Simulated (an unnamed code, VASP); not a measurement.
# Sb2Se3 (Antimonselite): VASP beside the unnamed code

Aim: how closely do two programs agree when they are given the same cell, functional and k mesh? The cell is taken from a series of runs on this material, whose earlier steps may have relaxed, scaled, displaced or heated it; both programs get it as it stands.

Main program and level: unnamed code; plane waves, with VASP 6.6.1 beside it; PBEsol.

## Step 1: The structure

Symmetry: Pnma, No. 62, orthorhombic system. The conventional cell has a = 11.823 Å, b = 3.978 Å, c = 11.303 Å, α = 90.00°, β = 90.00°, γ = 90.00°. Nearest to Sb lie 6 Se at 2.71 to 3.11 Å. Nearest to Sb lie 5 Se at 2.62 to 3.00 Å. Nearest to Se lie 5 Sb at 2.62 to 3.11 Å. Nearest to Se lie 3 Sb at 2.71 to 3.11 Å. Nearest to Se lie 3 Sb at 2.71 to 2.78 Å. Farther neighbours and most contacts between anions are not listed.

## Step 2: VASP: relaxation of cell and atoms, PBEsol

The relaxed volume is the usual yardstick between codes: in a stiff, nearly cubic crystal its relative difference is about their pressure difference at one cell divided by the bulk modulus.

Lines of VASP's logs that name or quote its potential files are left out.

Contents of INCAR:

```
SYSTEM = Sb2Se3
PREC = Accurate
ENCUT = 500
EDIFF = 1E-07
NELM = 120
ISMEAR = 0
SIGMA = 0.01
LREAL = .FALSE.
ALGO = Normal
GGA = PS
NBANDS = 76
LORBIT = 11
LWAVE = .FALSE.
LCHARG = .FALSE.
ISIF = 3
IBRION = 2
NSW = 80
EDIFFG = -0.005
LASPH = .TRUE.
GGA_COMPAT = .FALSE.
NELMIN = 4
EFERMI = MIDGAP
KPAR = 4
```

Contents of POSCAR:

```
Sb2Se3
1.0
   11.8230903470      0.0000000000      0.0000000000
    0.0000000000      3.9775351801      0.0000000000
    0.0000000000      0.0000000000     11.3030301704
Sb Se
8 12
Direct
    0.0239694796      0.2500000000      0.3290225542
    0.9760305204      0.7500000000      0.6709774458
    0.4760305204      0.7500000000      0.8290225542
    0.5239694796      0.2500000000      0.1709774458
    0.1494018048      0.7500000000      0.0377835232
    0.8505981952      0.2500000000      0.9622164768
    0.3505981952      0.2500000000      0.5377835232
    0.6494018048      0.7500000000      0.4622164768
    0.0529422816      0.2500000000      0.8670213019
    0.9470577184      0.7500000000      0.1329786981
    0.4470577184      0.7500000000      0.3670213019
    0.5529422816      0.2500000000      0.6329786981
    0.1294677425      0.7500000000      0.4479867224
    0.8705322575      0.2500000000      0.5520132776
    0.3705322575      0.2500000000      0.9479867224
    0.6294677425      0.7500000000      0.0520132776
    0.2144125885      0.2500000000      0.1962088398
    0.7855874115      0.7500000000      0.8037911602
    0.2855874115      0.7500000000      0.6962088398
    0.7144125885      0.2500000000      0.3037911602
```

Contents of KPOINTS:

```
Automatic mesh
0
Gamma
2 6 2
0 0 0
```

PAW data sets: Sb and Se (PBE family, release 64).

Started as:

```console
$ mpirun -np 4 vasp_std
```

Numbers of over 12 decimals in the logs are rounded to 6 here.

Log:

```text
[banner, memory and clock lines left out]
running    4 mpi-ranks, on    1 nodes
 distrk:  each k-point on    1 cores,    4 groups
 distr:  one band on    1 cores,    1 groups

 POSCAR found type information on POSCAR SbSe
 POSCAR found :  2 types and      20 ions
|                                                                             |
|               ----> ADVICE to this user running VASP <----                  |
|                                                                             |
|     You have a (more or less) 'large supercell' and for larger cells it     |
|     might be more efficient to use real-space projection operators.         |
|     Therefore, try LREAL= Auto in the INCAR file.                           |
|     Mind: For very accurate calculation, you might also keep the            |
|     reciprocal projection scheme (i.e. LREAL=.FALSE.).                      |
|                                                                             |

|                                                                             |
|               ----> ADVICE to this user running VASP <----                  |
|                                                                             |
|     You enforced a specific xc type in the INCAR file but a different       |
|     [... a line on the potential file left out ...]
|     I HOPE YOU KNOW WHAT YOU ARE DOING!                                     |
|                                                                             |

 LDA part: xc-table for (Slater+PW92), standard interpolation
 POSCAR, INCAR and KPOINTS ok, starting setup
 FFT: planning ... GRIDC
 FFT: planning ... GRID_SOFT
 FFT: planning ... GRID
 WAVECAR not read
 entering main loop
       N       E                     dE             d eps       ncg     rms          rms(c)
DAV:   1     0.649753890767E+03    0.64975E+03   -0.40554E+04  2432   0.119E+03
DAV:   2    -0.146914164670E+02   -0.66445E+03   -0.63247E+03  2944   0.202E+02
DAV:   3    -0.880331104491E+02   -0.73342E+02   -0.71652E+02  2952   0.730E+01
DAV:   4    -0.899229302246E+02   -0.18898E+01   -0.18666E+01  3000   0.120E+01
DAV:   5    -0.899703697148E+02   -0.47439E-01   -0.47337E-01  3104   0.184E+00    0.121E+01
DAV:   6    -0.879333985036E+02    0.20370E+01   -0.34316E+00  2712   0.491E+00    0.799E+00
DAV:   7    -0.878872124855E+02    0.46186E-01   -0.11959E+00  2880   0.257E+00    0.241E+00
DAV:   8    -0.878687190990E+02    0.18493E-01   -0.70316E-02  2872   0.809E-01    0.103E+00
DAV:   9    -0.878682603253E+02    0.45877E-03   -0.13452E-02  2896   0.387E-01    0.196E-01
DAV:  10    -0.878683901860E+02   -0.12986E-03   -0.15034E-03  2944   0.126E-01    0.866E-02
DAV:  11    -0.878684989644E+02   -0.10878E-03   -0.22050E-04  3136   0.444E-02    0.425E-02
DAV:  12    -0.878685411587E+02   -0.42194E-04   -0.50046E-05  2768   0.224E-02    0.147E-02
DAV:  13    -0.878685569823E+02   -0.15824E-04   -0.19173E-05  2756   0.132E-02    0.885E-03
DAV:  14    -0.878685584625E+02   -0.14801E-05   -0.13796E-06  3024   0.342E-03    0.329E-03
DAV:  15    -0.878685590089E+02   -0.54645E-06   -0.76632E-07  2664   0.241E-03    0.106E-03
DAV:  16    -0.878685590305E+02   -0.21515E-07   -0.65619E-08  1776   0.732E-04
   1 F= -.87868559E+02 E0= -.87868559E+02  d E =-.878686E+02
[... from here on, the cycles between the ionic steps are left out ...]
   2 F= -.87869170E+02 E0= -.87869170E+02  d E =-.611295E-03
   4 F= -.87869740E+02 E0= -.87869740E+02  d E =-.317012E-03
   5 F= -.87869864E+02 E0= -.87869864E+02  d E =-.440710E-03
   6 F= -.87869962E+02 E0= -.87869962E+02  d E =-.539180E-03
   7 F= -.87870060E+02 E0= -.87870060E+02  d E =-.984656E-04
   8 F= -.87870072E+02 E0= -.87870072E+02  d E =-.110194E-03
   9 F= -.87870087E+02 E0= -.87870087E+02  d E =-.124811E-03
  10 F= -.87870150E+02 E0= -.87870150E+02  d E =-.632112E-04
  11 F= -.87870151E+02 E0= -.87870151E+02  d E =-.637679E-04
  12 F= -.87870175E+02 E0= -.87870175E+02  d E =-.243284E-04
  13 F= -.87870177E+02 E0= -.87870177E+02  d E =-.268313E-04
 curvature:  -1.29 expect dE=-0.225E-04 dE for cont linesearch -0.454E-07
 trial: gam= 0.32937 g(F)=  0.158E-04 g(S)=  0.162E-05 ort = 0.193E-05 (trialstep = 0.144E+01)
 search vector abs. value=  0.302E-04
 bond charge predicted
       N       E                     dE             d eps       ncg     rms          rms(c)
DAV:   1    -0.878701940575E+02   -0.16675E-04   -0.14020E-03  2464   0.104E-01    0.157E-02
DAV:   2    -0.878702004525E+02   -0.63950E-05   -0.96669E-05  2944   0.258E-02    0.712E-03
DAV:   3    -0.878701999744E+02    0.47814E-06   -0.23090E-06  2968   0.440E-03    0.448E-03
DAV:   4    -0.878701996691E+02    0.30528E-06   -0.71822E-07  2752   0.237E-03    0.177E-03
DAV:   5    -0.878701996833E+02   -0.14222E-07   -0.16513E-07  1432   0.120E-03
  14 F= -.87870200E+02 E0= -.87870200E+02  d E =-.222931E-04
 trial-energy change:   -0.000022  1 .order   -0.000021   -0.000026   -0.000016
 step:   2.4372(harm=  3.7174)  dis= 0.00081  next Energy=   -87.870206 (dE=-0.282E-04)
 reached required accuracy - stopping structural energy minimisation
```

[end of part 1 of 2]

[Lines on the potential files, build, host, timing and source positions are cut from VASP's logs without a mark.]

[Logs are printed without paths, hosts, clocks, repeated set-up lines and the standing remarks that a program may print on its own settings, such as how far it seeks lower states.]

[Hosts, paths, dates, database ids (printed as entryN), source tags and the programs' standing remarks are cut or masked in the printed files.]

[VASP runs that did not converge can be left out without a line of their own.]
